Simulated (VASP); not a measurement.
# TaRu (Cmmm) in VASP: single point with PBEsol

Aim: the single point of TaRu with PBEsol.

Everything below comes from runs of VASP 6.6.1. Logs are shortened: lines on timing, memory, paths and dates and some standing lists are left out, and cuts for length are marked.

## 1. The cell of the first run

The structure is orthorhombic, space group Cmmm (No. 65). The conventional cell has a = 3.308 Å, b = 4.859 Å, c = 4.162 Å, α = 90.00°, β = 90.00°, γ = 90.00°. Within 3.5 Å of Ta (site symmetry mmm) lie 8 Ru at 2.66 to 3.20 Å and 6 Ta at 2.94 to 3.31 Å. Within 3.5 Å of Ru (site symmetry mmm) lie 8 Ta at 2.66 to 3.20 Å and 6 Ru at 2.94 to 3.31 Å.

## 2. Single point, PBEsol (strain +0.0375 x Voigt [0, 1, 0, 0, 0, 0])

INCAR reads:

```
  PREC = Accurate
  ENCUT = 520
  EDIFF = 1E-6
  ISMEAR = 0
  SIGMA = 0.15
  LREAL = F
  LASPH = T
  NELM = 100
  ALGO = Fast
  ISIF = 2
  LWAVE = F
  LCHARG = F
  GGA = PS
  NBANDS = 20
```

KPOINTS reads:

```
regular mesh
0
Gamma
  18 18 12
```

POSCAR reads:

```
TaRu
1.0
    1.6541220000     -2.4294234875      0.0000000000
    1.6541220000      2.4294234875      0.0000000000
    0.0000000000      0.0000000000      4.1624230000
Ta Ru
1 1
Direct
    0.5000000000      0.5000000000      0.5000000000
    0.0000000000      0.0000000000      0.0000000000
```

Potentials or basis: VASP PAW PBE potentials, release 64 (Ta_pv, Ru_pv).

Run with:

```sh
$ cat potpaw_PBE.64/Ta_pv/POTCAR potpaw_PBE.64/Ru_pv/POTCAR > POTCAR
$ mpirun -np 1 vasp_std > vasp.out
```

OUTCAR:

```text
PREC = Accurate
   ENCUT = 520
   EDIFF = 1E-6
   ISMEAR = 0
   LREAL = F
   LASPH = T
   NELM = 100
   ISIF = 2
   GGA = PS

 ion  position               nearest neighbor table
   1  0.500  0.500  0.500-   2 2.66   2 2.66   2 2.66   2 2.66   2 3.20   2 3.20   2 3.20   2 3.20

   2  0.000  0.000  0.000-   1 2.66   1 2.66   1 2.66   1 2.66   1 3.20   1 3.20   1 3.20   1 3.20

  LATTYP: Found a base centered orthorhombic cell.
 ALAT       =     3.3082440000
 B/A-ratio  =     1.4687087697
 C/A-ratio  =     1.2581970979

  Lattice vectors:

 A1 = (   1.6541220000,  -2.4294234875,   0.0000000000)
 A2 = (   1.6541220000,   2.4294234875,   0.0000000000)
 A3 = (   0.0000000000,   0.0000000000,   4.1624230000)

Analysis of symmetry for initial positions (statically):
=====================================================================
 Subroutine PRICEL returns:
 Original cell was already a primitive cell.

 Routine SETGRP: Setting up the symmetry group for a
 base centered orthorhombic supercell.

 Subroutine GETGRP returns: Found  8 space group operations
 (whereof  8 operations were pure point group operations)
 out of a pool of  8 trial point group operations.

The static configuration has the point symmetry D_2h.

Analysis of symmetry for dynamics (positions and initial velocities):
=====================================================================
 Subroutine PRICEL returns:
 Original cell was already a primitive cell.

 Routine SETGRP: Setting up the symmetry group for a
 base centered orthorhombic supercell.

 Subroutine GETGRP returns: Found  8 space group operations
 (whereof  8 operations were pure point group operations)
 out of a pool of  8 trial point group operations.

The dynamic configuration has the point symmetry D_2h.

 Subroutine INISYM returns: Found  8 space group operations
 (whereof  8 operations are pure point group operations),
 and found     1 'primitive' translations

----------------------------------------------------------------------------------------

                                     Primitive cell

  volume of cell :      33.4539

  direct lattice vectors                    reciprocal lattice vectors
     1.654122000 -2.429423487  0.000000000     0.302275165 -0.205810145  0.000000000
     1.654122000  2.429423487  0.000000000     0.302275165  0.205810145  0.000000000
     0.000000000  0.000000000  4.162423000     0.000000000  0.000000000  0.240244684

  length of vectors
     2.939084564  2.939084564  4.162423000     0.365688516  0.365688516  0.240244684

  position of ions in fractional coordinates (direct lattice)
     0.500000000  0.500000000  0.500000000
     0.000000000  0.000000000  0.000000000

  ion indices of the primitive-cell ions
   primitive index   ion index
                 1           1
                 2           2

----------------------------------------------------------------------------------------

 KPOINTS: regular mesh

Automatic generation of k-mesh.
 Grid dimensions read from file:
 generate k-points for:   18   18   12

 Generating k-lattice:

  Cartesian coordinates                     Fractional coordinates (reciprocal lattice)
     0.016793065 -0.011433897  0.000000000     0.055555556  0.000000000  0.000000000
     0.016793065  0.011433897  0.000000000     0.000000000  0.055555556  0.000000000
     0.000000000  0.000000000  0.020020390     0.000000000  0.000000000  0.083333333

  Length of vectors
     0.020316029  0.020316029  0.020020390

  Shift w.r.t. Gamma in fractional coordinates (k-lattice)
     0.000000000  0.000000000  0.000000000

 Subroutine IBZKPT returns following result:
 ===========================================

 Found    637 irreducible k-points:

 Following reciprocal coordinates:
            Coordinates               Weight
  0.000000  0.000000  0.000000      1.000000
  0.055556  0.000000  0.000000      4.000000
  0.111111  0.000000  0.000000      4.000000
  0.166667 -0.000000  0.000000      4.000000
  0.222222  0.000000  0.000000      4.000000
  0.277778 -0.000000  0.000000      4.000000
[... 16 lines left out ...]
 -0.277778  0.055556  0.000000      4.000000
 -0.222222  0.055556  0.000000      4.000000
 [... further k-points ...]
   k-points           NKPTS =    637   k-points in BZ     NKDIM =    637   number of bands    NBANDS=     20
   number of dos      NEDOS =    301   number of ions     NIONS =      2
   total plane-waves  NPLWV =  18432
   dimension x,y,z NGX =    24 NGY =   24 NGZ =   32
   dimension x,y,z NGXF=    48 NGYF=   48 NGZF=   64
   ions per type =               1   1
   NGX,Y,Z   is equivalent  to a cutoff of  13.58, 13.58, 12.78 a.u.
   NGXF,Y,Z  is equivalent  to a cutoff of  27.15, 27.15, 25.56 a.u.
 SYSTEM =  unknown system
   PREC   = accura    normal or accurate (medium, high low for compatibility)
   ISTART =      0    job   : 0-new  1-cont  2-samecut
   ICHARG =      2    charge: 1-file 2-atom 10-const
   ISPIN  =      1    spin polarized calculation?
   LNONCOLLINEAR =      F non collinear calculations
   LSORBIT =      F    spin-orbit coupling
   LASPH  =      T    aspherical Exc in radial PAW
   ENCUT  =  520.0 eV  38.22 Ry    6.18 a.u.   5.46  5.46  7.74*2*pi/ulx,y,z
   NELM   =    100;   NELMIN=  2; NELMDL= -5     # of ELM steps
   EDIFF  = 0.1E-05   stopping-criterion for ELM
   LREAL  =      F    real-space projection
   EDIFFG = 0.1E-04   stopping-criterion for IOM
   NSW    =      0    number of steps for IOM
   IBRION =     -1    ionic relax: 0-MD 1-quasi-New 2-CG
   NFREE  =      0    steps in history (QN), initial steepest desc. (CG)
   ISIF   =      2    stress and relaxation
   ISYM   =      2    0-nonsym 1-usesym 2-fastsym
   POTIM  = 0.5000    time-step for ionic-motion
   TEBEG  =    0.0;   TEEND  =   0.0 temperature during run
   PSTRESS=    0.0 pullay stress
   NELECT =      25.0000    total number of electrons
   NUPDOWN=      -1.0000    fix difference up-down
   EMIN   =  10.00;   EMAX   =-10.00  energy-range for DOS
   EFERMI =   0.00;   METHOD = LEGACY
   ISMEAR =     0;   SIGMA  =   0.15  broadening in eV -4-tet -1-fermi 0-gaus
   EFERMI_NEDOS =   21; number of points for ismear=-14 and -15
   IALGO  =     68    algorithm
   IMIX   =      4    mixing-type and parameters
     AMIX     =   0.40;   BMIX     =  1.00
     AMIX_MAG =   1.60;   BMIX_MAG =  1.00
  volume/ion in A,a.u.               =      16.73       112.88
  Fermi-wavevector in a.u.,A,eV,Ry     =   1.485614  2.807402 30.028705  2.207048
  Thomas-Fermi vector in A             =   2.599003
   LORBIT       =      0    0 simple, 1 ext, 2 COOP (PROOUT), +10 PAW based schemes
   GGA     = PS    functional components
   LHFCALC =     F    Hartree Fock is set to
   AEXX    =    0.0000 exact exchange contribution
   IVDW    =     0    specifies the selected vdW correction
   LEPSILON=     F    determine dielectric tensor
   LRPA    =     F    only Hartree local field effects (RPA)
 non-spin polarized calculation
 RMM-DIIS sequential band-by-band and
 Gauss-broadening in eV      SIGMA  =   0.15
  energy-cutoff  :      520.00
  volume of cell :       33.45
 maximum number of plane-waves:       919
 NGX is ok and might be reduce to    24
   NGX = 11   NGY = 11   NGZ = 15

 number of electron      25.0000000 magnetization

 Free energy of the ion-electron system (eV)
  ---------------------------------------------------
  ext. energy  EPLUGINS =         0.00000000
  ---------------------------------------------------
  free energy    TOTEN  =       -22.80818552 eV

  energy without entropy =      -22.78314850  energy(sigma->0) =      -22.79566701

 E-fermi :   8.1743     XC(G=0): -13.0659

 val. band max:        8.1742372560   @ k =   0.2778   0.2778   0.0833
 cond. band min:       8.1760661241   @ k =   0.2778  -0.0000   0.0000
 fundamental gap:      0.0018288681
 Fermi energy:         8.1743001353

 k-point     1 :       0.0000    0.0000    0.0000
  band No.  band energies     occupation
      1     -34.5942      2.00000
      2     -34.3839      2.00000
      3     -34.2472      2.00000
      4     -26.4323      2.00000
      5     -26.0706      2.00000
      6     -25.9786      2.00000
[... 12 lines left out ...]
     19      19.1363      0.00000
     20      20.4397      0.00000

 k-point     2 :       0.0556    0.0000    0.0000
  band No.  band energies     occupation
      1     -34.5926      2.00000
      2     -34.3875      2.00000
      3     -34.2514      2.00000
      4     -26.4319      2.00000
      5     -26.0833      2.00000
      6     -25.9896      2.00000
[... 12 lines left out ...]
     19      19.2852      0.00000
     20      20.2360      0.00000

 k-point     3 :       0.1111    0.0000    0.0000
  band No.  band energies     occupation
      1     -34.5880      2.00000
      2     -34.3988      2.00000
      3     -34.2624      2.00000
      4     -26.4307      2.00000
      5     -26.1298      2.00000
      6     -26.0107      2.00000
[... 12 lines left out ...]
     19      19.4504      0.00000
     20      20.0528      0.00000

 k-point     4 :       0.1667   -0.0000    0.0000
  band No.  band energies     occupation
      1     -34.5808      2.00000
      2     -34.4188      2.00000
      3     -34.2765      2.00000
      4     -26.4290      2.00000
      5     -26.2149      2.00000
      6     -26.0279      2.00000
[... 12 lines left out ...]
     19      18.8401      0.00000
     20      20.3168      0.00000

 k-point     5 :       0.2222    0.0000    0.0000
  band No.  band energies     occupation
      1     -34.5721      2.00000
      2     -34.4473      2.00000
      3     -34.2896      2.00000
      4     -26.4268      2.00000
      5     -26.3249      2.00000
      6     -26.0415      2.00000
[... 12 lines left out ...]
     19      17.9385      0.00000
     20      20.2904      0.00000
[... 353 lines left out ...]
      6     -26.0785      2.00000
[... 12 lines left out ...]
     19      18.9925      0.00000
     20      19.6277      0.00000

 k-point    22 :      -0.3333    0.0556    0.0000
  band No.  band energies     occupation
      1     -34.5572      2.00000
      2     -34.5074      2.00000
      3     -34.3127      2.00000
      4     -26.5316      2.00000
      5     -26.4140      2.00000
      6     -26.0680      2.00000
[... 12 lines left out ...]
     19      18.5115      0.00000
     20      19.4464      0.00000

 k-point    23 :      -0.2778    0.0556    0.0000
  band No.  band energies     occupation
      1     -34.5663      2.00000
      2     -34.4725      2.00000
      3     -34.3057      2.00000
      4     -26.4199      2.00000
      5     -26.4157      2.00000
      6     -26.0576      2.00000
[... 12 lines left out ...]
     19      17.5666      0.00000
     20      20.0656      0.00000

 k-point    24 :      -0.2222    0.0556    0.0000
  band No.  band energies     occupation
      1     -34.5754      2.00000
      2     -34.4388      2.00000
      3     -34.2959      2.00000
      4     -26.4185      2.00000
      5     -26.3017      2.00000
      6     -26.0483      2.00000
[... 12 lines left out ...]
     19      18.5121      0.00000
     20      20.5632      0.00000

 [... further k-points ...]
[... 5 lines left out ...]
  --------------------------------------------------------------------------------------
  -------------------------------------------------------------------------------------
  Total       -2.5370768     -4.1767692     -2.6241676      0.0000000      0.0000000      0.0000000
  in kB     -121.5058596   -200.0341232   -125.6768182      0.0000000      0.0000000      0.0000000
  external PRESSURE =    -149.0722670 kB  Pullay stress =       0.0000000 kB

 VOLUME and BASIS-vectors are now :
 -----------------------------------------------------------------------------
  energy-cutoff  :      520.00
  volume of cell :       33.45
      direct lattice vectors                 reciprocal lattice vectors
     1.654122000 -2.429423487  0.000000000     0.302275165 -0.205810145  0.000000000
     1.654122000  2.429423487  0.000000000     0.302275165  0.205810145  0.000000000
     0.000000000  0.000000000  4.162423000     0.000000000  0.000000000  0.240244684

 POSITION                                       TOTAL-FORCE (eV/Angst)
 -----------------------------------------------------------------------------------
      1.65412      0.00000      2.08121         0.000000      0.000000      0.000000
      0.00000      0.00000      0.00000         0.000000      0.000000      0.000000
 -----------------------------------------------------------------------------------
    total drift:                                0.000000     -0.000000      0.000000

  FREE ENERGIE OF THE ION-ELECTRON SYSTEM (eV)
  ---------------------------------------------------
  free  energy   TOTEN  =       -22.8081855202 eV

  energy  without entropy=      -22.7831485019  energy(sigma->0) =      -22.79566701
```

Run time: 3.9 min. Hardware: 1 thread of AMD EPYC 7R13 (Zen 3), shared host; peak memory 0.47 GiB.

What came out:

```
Free energy            : -22.8082 eV
Pressure               : -14.9 GPa
Band gap on the k mesh : zero (an odd number of electrons rules out a gap without spin polarisation)
```

Caveat: the cell differs from its parent crystal (strain +0.0375 x Voigt [0, 1, 0, 0, 0, 0]); the stress differs along the axes, from -20 to -12 GPa; the PAW data sets were made with another functional, which shifts forces and pressure a little; spin-orbit coupling is left out, which moves the levels of the heavy elements.
